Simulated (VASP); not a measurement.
# SrMg (P-3m1) in VASP: single point with r2SCAN

Aim: the single point of SrMg with r2SCAN.

Everything below comes from runs of VASP 6.6.1. Logs are shortened: lines on timing, memory, paths and dates and some standing lists are left out, and cuts for length are marked.

## Step 1: The cell of the first run

The structure is trigonal, space group P-3m1 (No. 164). The conventional cell has a = 4.169 Å, b = 4.169 Å, c = 11.381 Å, α = 90.00°, β = 90.00°, γ = 120.00°. Sr (site symmetry 3m) has 4 Mg at 3.70 to 4.90 Å and 9 Sr at 4.17 to 4.39 Å within 4.9 Å. Mg (site symmetry 3m) has 9 Mg at 3.18 to 4.17 Å and 3 Sr at 3.70 Å within 4.2 Å.

## Step 2: Single point, r2SCAN (strained)

File POSCAR:

```
SrMg
1.0
    4.1694958312      0.0000000000      0.0000000000
   -2.0847479157      3.6108893108      0.0000000000
    0.0000000000      0.0000000000     11.3809774624
Sr Mg
2 2
Direct
    0.6666666700      0.3333333300      0.1613680000
    0.3333333300      0.6666666700      0.8386320000
    0.3333333300      0.6666666700      0.4084980000
    0.6666666700      0.3333333300      0.5915020000
```

File INCAR.step1:

```
SYSTEM = SrMg
ALGO = Normal
EDIFF = 1E-4
ENCUT = 520
GGA = PE
ISMEAR = 0
LASPH = .TRUE.
LCHARG = .FALSE.
LREAL = .FALSE.
LWAVE = .TRUE.
NBANDS = 20
NELM = 100
PREC = Accurate
SIGMA = 0.1
```

File INCAR.step2:

```
SYSTEM = SrMg
ALGO = Normal
EDIFF = 1E-6
ENCUT = 520
ISIF = 2
ISMEAR = 0
ISTART = 1
LASPH = .TRUE.
LCHARG = .FALSE.
LMIXTAU = .TRUE.
LREAL = .FALSE.
LWAVE = .FALSE.
METAGGA = R2SCAN
NBANDS = 20
NELM = 100
PREC = Accurate
SIGMA = 0.1
```

File KPOINTS:

```
k-points
0
G
  12 12 4
  0 0 0
```

Potentials or basis: VASP PAW PBE potentials, release 64 (Sr_sv, Mg).

Command:

```console
> cat potpaw_PBE.64/Sr_sv/POTCAR potpaw_PBE.64/Mg/POTCAR > POTCAR
> cp INCAR.step1 INCAR
> mpirun -np 1 vasp_std > vasp.out
> cp INCAR.step2 INCAR
> mpirun -np 1 vasp_std > vasp.out
```

OUTCAR:

```text
SYSTEM = SrMg
   EDIFF = 1E-6
   ENCUT = 520
   ISIF = 2
   ISMEAR = 0
   ISTART = 1
   LASPH = .TRUE.
   LREAL = .FALSE.
   METAGGA = R2SCAN
   NELM = 100
   PREC = Accurate

 ion  position               nearest neighbor table
   1  0.667  0.333  0.161-   3 3.70   3 3.70   3 3.70   2 4.39   2 4.39   2 4.39
   2  0.333  0.667  0.839-   4 3.70   4 3.70   4 3.70   1 4.39   1 4.39   1 4.39
   3  0.333  0.667  0.408-   4 3.18   4 3.18   4 3.18   1 3.70   1 3.70   1 3.70
   4  0.667  0.333  0.592-   3 3.18   3 3.18   3 3.18   2 3.70   2 3.70   2 3.70

  LATTYP: Found a hexagonal cell.
 ALAT       =     4.1694958312
 C/A-ratio  =     2.7295812067

  Lattice vectors:

 A1 = (   4.1694958312,   0.0000000000,   0.0000000000)
 A2 = (  -2.0847479157,   3.6108893108,   0.0000000000)
 A3 = (   0.0000000000,   0.0000000000,  11.3809774624)

Analysis of symmetry for initial positions (statically):
=====================================================================
 Subroutine PRICEL returns:
 Original cell was already a primitive cell.

 Routine SETGRP: Setting up the symmetry group for a
 hexagonal supercell.

 Subroutine GETGRP returns: Found 12 space group operations
 (whereof 12 operations were pure point group operations)
 out of a pool of 24 trial point group operations.

The static configuration has the point symmetry D_3d.

Analysis of symmetry for dynamics (positions and initial velocities):
=====================================================================
 Subroutine PRICEL returns:
 Original cell was already a primitive cell.

 Routine SETGRP: Setting up the symmetry group for a
 hexagonal supercell.

 Subroutine GETGRP returns: Found 12 space group operations
 (whereof 12 operations were pure point group operations)
 out of a pool of 24 trial point group operations.

The dynamic configuration has the point symmetry D_3d.

 Subroutine INISYM returns: Found 12 space group operations
 (whereof 12 operations are pure point group operations),
 and found     1 'primitive' translations

----------------------------------------------------------------------------------------

                                     Primitive cell

  volume of cell :     171.3473

  direct lattice vectors                    reciprocal lattice vectors
     4.169495831  0.000000000  0.000000000     0.239837151  0.138470044  0.000000000
    -2.084747916  3.610889311  0.000000000     0.000000000  0.276940087  0.000000000
[... 89 lines left out ...]
   EDIFF  = 0.1E-05   stopping-criterion for ELM
   LREAL  =      F    real-space projection
   EDIFFG = 0.1E-04   stopping-criterion for IOM
   NSW    =      0    number of steps for IOM
   IBRION =     -1    ionic relax: 0-MD 1-quasi-New 2-CG
   NFREE  =      0    steps in history (QN), initial steepest desc. (CG)
   ISIF   =      2    stress and relaxation
   ISYM   =      2    0-nonsym 1-usesym 2-fastsym
   POTIM  = 0.5000    time-step for ionic-motion
   TEBEG  =    0.0;   TEEND  =   0.0 temperature during run
   PSTRESS=    0.0 pullay stress
   NELECT =      24.0000    total number of electrons
   NUPDOWN=      -1.0000    fix difference up-down
   EMIN   =  10.00;   EMAX   =-10.00  energy-range for DOS
   EFERMI =   0.00;   METHOD = LEGACY
   ISMEAR =     0;   SIGMA  =   0.10  broadening in eV -4-tet -1-fermi 0-gaus
   EFERMI_NEDOS =   21; number of points for ismear=-14 and -15
   IALGO  =     38    algorithm
   IMIX   =      4    mixing-type and parameters
     AMIX     =   0.40;   BMIX     =  1.00
     AMIX_MAG =   1.60;   BMIX_MAG =  1.00
  volume/ion in A,a.u.               =      42.84       289.08
  Fermi-wavevector in a.u.,A,eV,Ry     =   0.850197  1.606639  9.834763  0.722835
  Thomas-Fermi vector in A             =   1.966136
   LORBIT       =      0    0 simple, 1 ext, 2 COOP (PROOUT), +10 PAW based schemes
   METAGGA = R2SCAN    functional components
   LHFCALC =     F    Hartree Fock is set to
   AEXX    =    0.0000 exact exchange contribution
   IVDW    =     0    specifies the selected vdW correction
   LEPSILON=     F    determine dielectric tensor
   LRPA    =     F    only Hartree local field effects (RPA)
 non-spin polarized calculation
 Gauss-broadening in eV      SIGMA  =   0.10
  energy-cutoff  :      520.00
  volume of cell :      171.35
 maximum number of plane-waves:      4644
 NGX is ok and might be reduce to    32
   NGX = 15   NGY = 15   NGZ = 43

 number of electron      23.9999999 magnetization

 Free energy of the ion-electron system (eV)
  ---------------------------------------------------
  ext. energy  EPLUGINS =         0.00000000
  ---------------------------------------------------
  free energy    TOTEN  =       -37.72493185 eV

  energy without entropy =      -37.70433147  energy(sigma->0) =      -37.71463166

 E-fermi :   1.3882     XC(G=0):  -7.8905

 val. band max:        1.3873562031   @ k =   0.4167   0.1667   0.2500
 cond. band min:       1.4051369344   @ k =   0.4167   0.1667   0.5000
 fundamental gap:      0.0177807313
 Fermi energy:         1.3881800308

 k-point     1 :       0.0000    0.0000    0.0000
  band No.  band energies     occupation
      1     -36.4610      2.00000
      2     -36.4558      2.00000
      3     -17.8599      2.00000
      4     -17.7773      2.00000
      5     -17.7409      2.00000
      6     -17.7409      2.00000
[... 541 lines left out ...]
     19       4.7060      0.00000
     20       5.0965      0.00000

 [... further k-points ...]

------------------------ aborting loop because EDIFF is reached ----------------------------------------

  FORCE on cell =-STRESS in cart. coord.  units (eV):
  Direction    XX          YY          ZZ          XY          YZ          ZX
  --------------------------------------------------------------------------------------
  -------------------------------------------------------------------------------------
  Total       -0.8612793     -0.8612793     -0.9497195      0.0000000      0.0000000      0.0000000
  in kB       -8.0533633     -8.0533633     -8.8803208      0.0000000      0.0000000      0.0000000
  external PRESSURE =      -8.3290158 kB  Pullay stress =       0.0000000 kB

 VOLUME and BASIS-vectors are now :
 -----------------------------------------------------------------------------
  energy-cutoff  :      520.00
  volume of cell :      171.35
      direct lattice vectors                 reciprocal lattice vectors
     4.169495831  0.000000000  0.000000000     0.239837151  0.138470044  0.000000000
    -2.084747916  3.610889311  0.000000000     0.000000000  0.276940087  0.000000000
     0.000000000  0.000000000 11.380977462     0.000000000  0.000000000  0.087865915

 POSITION                                       TOTAL-FORCE (eV/Angst)
 -----------------------------------------------------------------------------------
      2.08475      1.20363      1.83653        -0.000000      0.000000      0.040792
     -0.00000      2.40726      9.54445         0.000000      0.000000     -0.040792
     -0.00000      2.40726      4.64911        -0.000000     -0.000000     -0.013723
      2.08475      1.20363      6.73187        -0.000000      0.000000      0.013723
 -----------------------------------------------------------------------------------
    total drift:                                0.000000     -0.000000     -0.000000

  FREE ENERGIE OF THE ION-ELECTRON SYSTEM (eV)
  ---------------------------------------------------
  free  energy   TOTEN  =       -37.7249318518 eV

  energy  without entropy=      -37.7043314652  energy(sigma->0) =      -37.71463166
```

OUTCAR.step1:

```text
SYSTEM = SrMg
   EDIFF = 1E-4
   ENCUT = 520
   GGA = PE
   ISMEAR = 0
   LASPH = .TRUE.
   LREAL = .FALSE.
   NELM = 100
[... 780 lines left out ...]
     -0.00000      2.40726      9.54445        -0.000000      0.000000     -0.017228
     -0.00000      2.40726      4.64911        -0.000000      0.000000     -0.031851
      2.08475      1.20363      6.73187        -0.000000      0.000000      0.031851
 -----------------------------------------------------------------------------------
    total drift:                                0.000000     -0.000000      0.000000

  FREE ENERGIE OF THE ION-ELECTRON SYSTEM (eV)
  ---------------------------------------------------
  free  energy   TOTEN  =        -5.6826236749 eV

  energy  without entropy=       -5.6605951797  energy(sigma->0) =       -5.67160943
```

Wall time 6.6 min (1 thread of Intel Xeon 6975P-C (Granite Rapids), shared host); peak memory 0.47 GiB.

What came out:

| Item | Value |
| --- | --- |
| Free energy | -37.7249 eV |
| Pressure | -0.8 GPa |
| Largest force | 0.041 eV/Å |
| Band gap on the k mesh | zero (bands 12 and 13 overlap by 0.63 eV) |

Forces in eV/Å, atoms in the order of the input:
```
Sr   0.000  0.000  0.041
Sr   0.000  0.000 -0.041
Mg   0.000  0.000 -0.014
Mg   0.000  0.000  0.014
```

Caveat: the cell differs from its parent crystal (strained); the PAW data sets were made with another functional, which shifts forces and pressure a little.
